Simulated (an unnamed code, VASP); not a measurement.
# Cross-check of Cs2PdF6 (Fm-3m) between VASP and the unnamed code

Aim: how closely do two programs agree when they are given the same cell, functional and k mesh? The cell is taken from a series of runs on this material, whose earlier steps may have relaxed, scaled, displaced or heated it; both programs get it as it stands.

Calculated with the unnamed code; plane waves, with VASP 6.6.1 beside it; PBEsol.

## 1. Starting point

It takes space group Fm-3m (No. 225, cubic). The conventional cell has a = 8.953 Å, b = 8.953 Å, c = 8.953 Å, α = 90.00°, β = 90.00°, γ = 90.00°. Cs has 12 F at 3.18 Å nearest. Pd has 6 F at 1.92 Å nearest. F has 1 Pd at 1.92 Å and 4 Cs at 3.18 Å nearest. Farther neighbours and most contacts between anions are not listed.

## 2. VASP: relaxation of cell and atoms, PBEsol

The relaxed volume is the usual yardstick between codes: in a stiff, nearly cubic crystal its relative difference is about their pressure difference at one cell divided by the bulk modulus.

Lines of VASP's logs that name or quote its potential files are left out.

INCAR reads:

```
SYSTEM = Cs2PdF6
PREC = Accurate
ENCUT = 600
EDIFF = 1E-07
NELM = 120
ISMEAR = -1
SIGMA = 0.01
LREAL = .FALSE.
ALGO = Normal
GGA = PS
NBANDS = 44
LASPH = .TRUE.
LORBIT = 11
LWAVE = .FALSE.
LCHARG = .FALSE.
ISIF = 3
IBRION = 2
NSW = 80
EDIFFG = -0.005
GGA_COMPAT = .FALSE.
NELMIN = 4
EFERMI = MIDGAP
KPAR = 2
```

POSCAR reads:

```
Cs2PdF6
1.0
    0.0000000000      4.4763860000      4.4763860000
    4.4763860000      0.0000000000      4.4763860000
    4.4763860000      4.4763860000      0.0000000000
Cs Pd F
2 1 6
Direct
    0.2500000000      0.2500000000      0.2500000000
    0.7500000000      0.7500000000      0.7500000000
    0.0000000000      0.0000000000      0.0000000000
    0.2150038557      0.7849961443      0.2150038557
    0.2150038558      0.7849961442      0.7849961442
    0.7849961443      0.2150038557      0.2150038557
    0.7849961442      0.7849961442      0.2150038558
    0.2150038557      0.2150038557      0.7849961443
    0.7849961442      0.2150038558      0.7849961442
```

KPOINTS reads:

```
Automatic mesh
0
Gamma
5 5 5
0 0 0
```

PAW data sets: Cs_sv, Pd and F (PBE family, release 64).

The run is started by

```console
$ mpirun -np 2 vasp_std
```

Numbers of over 12 decimals in the logs are rounded to 6 here.

Output:

```text
[banner, memory and clock lines left out]
running    2 mpi-ranks, on    1 nodes
 distrk:  each k-point on    1 cores,    2 groups
 distr:  one band on    1 cores,    1 groups

 POSCAR found type information on POSCAR CsPdF
 POSCAR found :  3 types and       9 ions
|                                                                             |
|               ----> ADVICE to this user running VASP <----                  |
|                                                                             |
|     You enforced a specific xc type in the INCAR file but a different       |
|     [... a line on the potential file left out ...]
|     I HOPE YOU KNOW WHAT YOU ARE DOING!                                     |
|                                                                             |

 LDA part: xc-table for (Slater+PW92), standard interpolation
 POSCAR, INCAR and KPOINTS ok, starting setup
 FFT: planning ... GRIDC
 FFT: planning ... GRID_SOFT
 FFT: planning ... GRID
 WAVECAR not read
 entering main loop
       N       E                     dE             d eps       ncg     rms          rms(c)
DAV:   1     0.575177874509E+03    0.57518E+03   -0.39149E+04   880   0.164E+03
DAV:   2    -0.238395630080E+01   -0.57756E+03   -0.56087E+03  1064   0.348E+02
DAV:   3    -0.463449584023E+02   -0.43961E+02   -0.43772E+02  1040   0.101E+02
DAV:   4    -0.468526398257E+02   -0.50768E+00   -0.50683E+00  1040   0.118E+01
DAV:   5    -0.468598764021E+02   -0.72366E-02   -0.72346E-02  1040   0.132E+00    0.309E+01
DAV:   6    -0.401654344609E+02    0.66944E+01   -0.34994E+01   920   0.436E+01    0.190E+01
DAV:   7    -0.391098467860E+02    0.10556E+01   -0.64719E+00   936   0.220E+01    0.101E+01
DAV:   8    -0.390045644506E+02    0.10528E+00   -0.80544E-01   972   0.688E+00    0.324E+00
DAV:   9    -0.390040768202E+02    0.48763E-03   -0.68379E-02  1012   0.170E+00    0.771E-01
DAV:  10    -0.390025844714E+02    0.14923E-02   -0.16370E-02   956   0.769E-01    0.198E-01
DAV:  11    -0.390028054651E+02   -0.22099E-03   -0.10890E-03   980   0.241E-01    0.647E-02
DAV:  12    -0.390029924154E+02   -0.18695E-03   -0.10064E-03   992   0.241E-01    0.423E-02
DAV:  13    -0.390029723761E+02    0.20039E-04   -0.90727E-05  1028   0.664E-02    0.261E-02
DAV:  14    -0.390029682430E+02    0.41331E-05   -0.50825E-05   960   0.526E-02    0.425E-03
DAV:  15    -0.390029688197E+02   -0.57670E-06   -0.49030E-06  1028   0.105E-02    0.397E-03
DAV:  16    -0.390029693048E+02   -0.48515E-06   -0.22335E-06  1028   0.104E-02    0.204E-03
DAV:  17    -0.390029690034E+02    0.30139E-06   -0.44979E-07   992   0.493E-03    0.682E-04
DAV:  18    -0.390029689273E+02    0.76147E-07   -0.12519E-07   688   0.140E-03
   1 F= -.39002969E+02 E0= -.39002969E+02  d E =-.390030E+02
 curvature:   0.00 expect dE= 0.000E+00 dE for cont linesearch  0.000E+00
 trial: gam= 0.00000 g(F)=  0.207E-02 g(S)=  0.272E-02 ort = 0.000E+00 (trialstep = 0.100E+01)
 search vector abs. value=  0.479E-02
 bond charge predicted
       N       E                     dE             d eps       ncg     rms          rms(c)
DAV:   1    -0.390263305294E+02   -0.23362E-01   -0.12707E+00   888   0.677E+00    0.141E+00
DAV:   2    -0.390057099065E+02    0.20621E-01   -0.76384E-02   944   0.155E+00    0.658E-01
DAV:   3    -0.390036012766E+02    0.21086E-02   -0.74034E-03   920   0.547E-01    0.316E-01
DAV:   4    -0.390033173736E+02    0.28390E-03   -0.71532E-04  1012   0.253E-01    0.127E-01
DAV:   5    -0.390032822609E+02    0.35113E-04   -0.44904E-04   996   0.130E-01    0.236E-02
DAV:   6    -0.390032779364E+02    0.43246E-05   -0.40918E-05  1012   0.382E-02    0.136E-02
DAV:   7    -0.390032822162E+02   -0.42798E-05   -0.27726E-05   964   0.279E-02    0.794E-03
DAV:   8    -0.390032801149E+02    0.21013E-05   -0.42484E-06  1008   0.146E-02    0.248E-03
DAV:   9    -0.390032798150E+02    0.29983E-06   -0.16214E-06  1000   0.512E-03    0.796E-04
DAV:  10    -0.390032798010E+02    0.14057E-07   -0.96061E-08   644   0.187E-03
   2 F= -.39003280E+02 E0= -.39003280E+02  d E =-.310874E-03
 trial-energy change:   -0.000311  1 .order   -0.000283   -0.004786    0.004219
 step:   0.5360(harm=  0.5315)  dis= 0.00219  next Energy=   -39.004256 (dE=-0.129E-02)
 bond charge predicted
       N       E                     dE             d eps       ncg     rms          rms(c)
DAV:   1    -0.390092105958E+02   -0.59308E-02   -0.27357E-01   896   0.313E+00    0.648E-01
DAV:   2    -0.390047963026E+02    0.44143E-02   -0.16070E-02   944   0.712E-01    0.310E-01
DAV:   3    -0.390043355736E+02    0.46073E-03   -0.16334E-03   924   0.254E-01    0.148E-01
DAV:   4    -0.390042690502E+02    0.66523E-04   -0.15552E-04  1012   0.118E-01    0.575E-02
DAV:   5    -0.390042585634E+02    0.10487E-04   -0.93281E-05   988   0.598E-02    0.111E-02
DAV:   6    -0.390042566965E+02    0.18669E-05   -0.83752E-06  1012   0.172E-02    0.637E-03
DAV:   7    -0.390042553462E+02    0.13503E-05   -0.63071E-06   976   0.136E-02    0.390E-03
DAV:   8    -0.390042554347E+02   -0.88496E-07   -0.98664E-07  1008   0.707E-03
   3 F= -.39004255E+02 E0= -.39004255E+02  d E =-.128651E-02
 curvature:  -0.27 expect dE=-0.310E-05 dE for cont linesearch -0.881E-08
 trial: gam=-0.00019 g(F)=  0.601E-05 g(S)=  0.567E-05 ort = 0.126E-04 (trialstep = 0.907E+00)
 search vector abs. value=  0.117E-04
 reached required accuracy - stopping structural energy minimisation
```

OUTCAR, selected parts (step 2):

```text
ion  position               nearest neighbor table
   1  0.250  0.250  0.250-
   2  0.750  0.750  0.750-
   3  0.000  0.000  0.000-   4 1.92   6 1.92   8 1.92   7 1.92   5 1.92   9 1.92
   4  0.215  0.785  0.215-   3 1.92
   5  0.215  0.785  0.785-   3 1.92
   6  0.785  0.215  0.215-   3 1.92
   7  0.785  0.785  0.215-   3 1.92
   8  0.215  0.215  0.785-   3 1.92
   9  0.785  0.215  0.785-   3 1.92

  LATTYP: Found a face centered cubic cell.
 ALAT       =     8.9527720000

 Subroutine GETGRP returns: Found 48 space group operations
 (whereof 48 operations were pure point group operations)

The static configuration has the point symmetry O_h .

 Found     10 irreducible k-points:

   k-points           NKPTS =     10   k-points in BZ     NKDIM =     10   number of bands    NBANDS=     44

   dimension x,y,z NGX =    54 NGY =   54 NGZ =   54
   dimension x,y,z NGXF=   108 NGYF=  108 NGZF=  108

   ENCUT  =  600.0 eV  44.10 Ry    6.64 a.u.  12.64 12.64 12.64*2*pi/ulx,y,z

   NELECT =      70.0000    total number of electrons

 k-points in reciprocal lattice and weights: Automatic mesh
   0.00000000  0.00000000  0.00000000       0.008
   0.20000000  0.00000000  0.00000000       0.064
   0.40000000  0.00000000  0.00000000       0.064
   0.20000000  0.20000000  0.00000000       0.048
   0.40000000  0.20000000  0.00000000       0.192
  -0.40000000  0.20000000  0.00000000       0.192
  -0.20000000  0.20000000  0.00000000       0.096
   0.40000000  0.40000000  0.00000000       0.048
  -0.40000000  0.40000000  0.00000000       0.096
  -0.40000000  0.40000000  0.20000000       0.192

 average (electrostatic) potential at core
       1 -48.8199       2 -48.8199       3 -82.7293       4 -78.6925       5 -78.6925
       6 -78.6925       7 -78.6925       8 -78.6925       9 -78.6925

 E-fermi :  -0.2887

 k-point     1 :       0.0000    0.0000    0.0000
  band No.  band energies     occupation
    ...
     31      -2.7688      2.00000
     32      -2.7688      2.00000
     33      -1.4339      2.00000
     34      -1.4339      2.00000
     35      -1.4338      2.00000
     36       1.0860      0.00000
     37       1.0861      0.00000
     38       4.9482      0.00000
     39       6.2912      0.00000
     40       6.2912      0.00000
    ...

 k-point     2 :       0.2000    0.0000    0.0000
  band No.  band energies     occupation
    ...
     31      -2.7804      2.00000
     32      -2.7804      2.00000
     33      -1.4992      2.00000
     34      -1.4543      2.00000
     35      -1.4543      2.00000
     36       1.0600      0.00000
     37       1.0601      0.00000
     38       5.3825      0.00000
     39       6.5880      0.00000
     40       6.5880      0.00000
    ...

 k-point     3 :       0.4000    0.0000    0.0000
  band No.  band energies     occupation
    ...
     31      -2.8205      2.00000
     32      -2.8205      2.00000
     33      -1.6019      2.00000
     34      -1.4865      2.00000
     35      -1.4864      2.00000
     36       1.0194      0.00000
     37       1.0194      0.00000
     38       6.3642      0.00000
     39       7.0696      0.00000
     40       7.3571      0.00000
    ...

  Total       -0.0187732     -0.0187732     -0.0187732      0.0000000     -0.0000000      0.0000000
  in kB       -0.1682583     -0.1682583     -0.1682583      0.0000000     -0.0000000      0.0000000
  external PRESSURE =      -0.1682583 kB  Pullay stress =       0.0000000 kB

  energy-cutoff  :      600.00
  volume of cell :      178.76
      direct lattice vectors                 reciprocal lattice vectors
    -0.000000000  4.471099420  4.471099420    -0.111829318  0.111829318  0.111829318
     4.471099420  0.000000000  4.471099420     0.111829318 -0.111829318  0.111829318
     4.471099420  4.471099420  0.000000000     0.111829318  0.111829318 -0.111829318

 POSITION                                       TOTAL-FORCE (eV/Angst)
 -----------------------------------------------------------------------------------
      2.23555      2.23555      2.23555        -0.000000      0.000000      0.000000
      6.70665      6.70665      6.70665        -0.000000      0.000000      0.000000
      0.00000      0.00000      0.00000        -0.000000      0.000000     -0.000000
      4.47110      1.92043      4.47110        -0.000000      0.004556      0.000000
      7.02177      4.47110      4.47110        -0.004556      0.000000     -0.000000
      1.92043      4.47110      4.47110         0.004556      0.000000      0.000000
      4.47110      4.47110      7.02177        -0.000000      0.000000     -0.004556
      4.47110      4.47110      1.92043        -0.000000      0.000000      0.004556
      4.47110      7.02177      4.47110        -0.000000     -0.004556     -0.000000
 -----------------------------------------------------------------------------------
    total drift:                                0.000002      0.000002      0.000002

  FREE ENERGIE OF THE ION-ELECTRON SYSTEM (eV)
  ---------------------------------------------------
  free  energy   TOTEN  =       -39.0042554347 eV

  energy  without entropy=      -39.0042554347  energy(sigma->0) =      -39.00425543

 reached required accuracy - stopping structural energy minimisation

 total charge
# of ion       s       p       d       tot
------------------------------------------
    1        1.842   4.709   0.022   6.573
    2        1.842   4.709   0.022   6.573
    3        0.490   0.890   8.168   9.548
    4        1.735   4.295   0.000   6.030
    5        1.735   4.295   0.000   6.030
    6        1.735   4.295   0.000   6.030
    7        1.735   4.295   0.000   6.030
    8        1.735   4.295   0.000   6.030
    9        1.735   4.295   0.000   6.030
--------------------------------------------------
tot         14.583  36.078   8.213  58.874

[... 3 further parts left out ...]
```

(Part 1 of 2 ends here.)

[Lines on the potential files, build, host, timing and source positions are cut from VASP's logs without a mark.]

[Logs are printed without paths, hosts, clocks, repeated set-up lines and the standing remarks that a program may print on its own settings, such as how far it seeks lower states.]

[Hosts, paths, dates, database ids (printed as entryN), source tags and the programs' standing remarks are cut or masked in the printed files.]

[VASP runs that did not converge can be left out without a line of their own.]
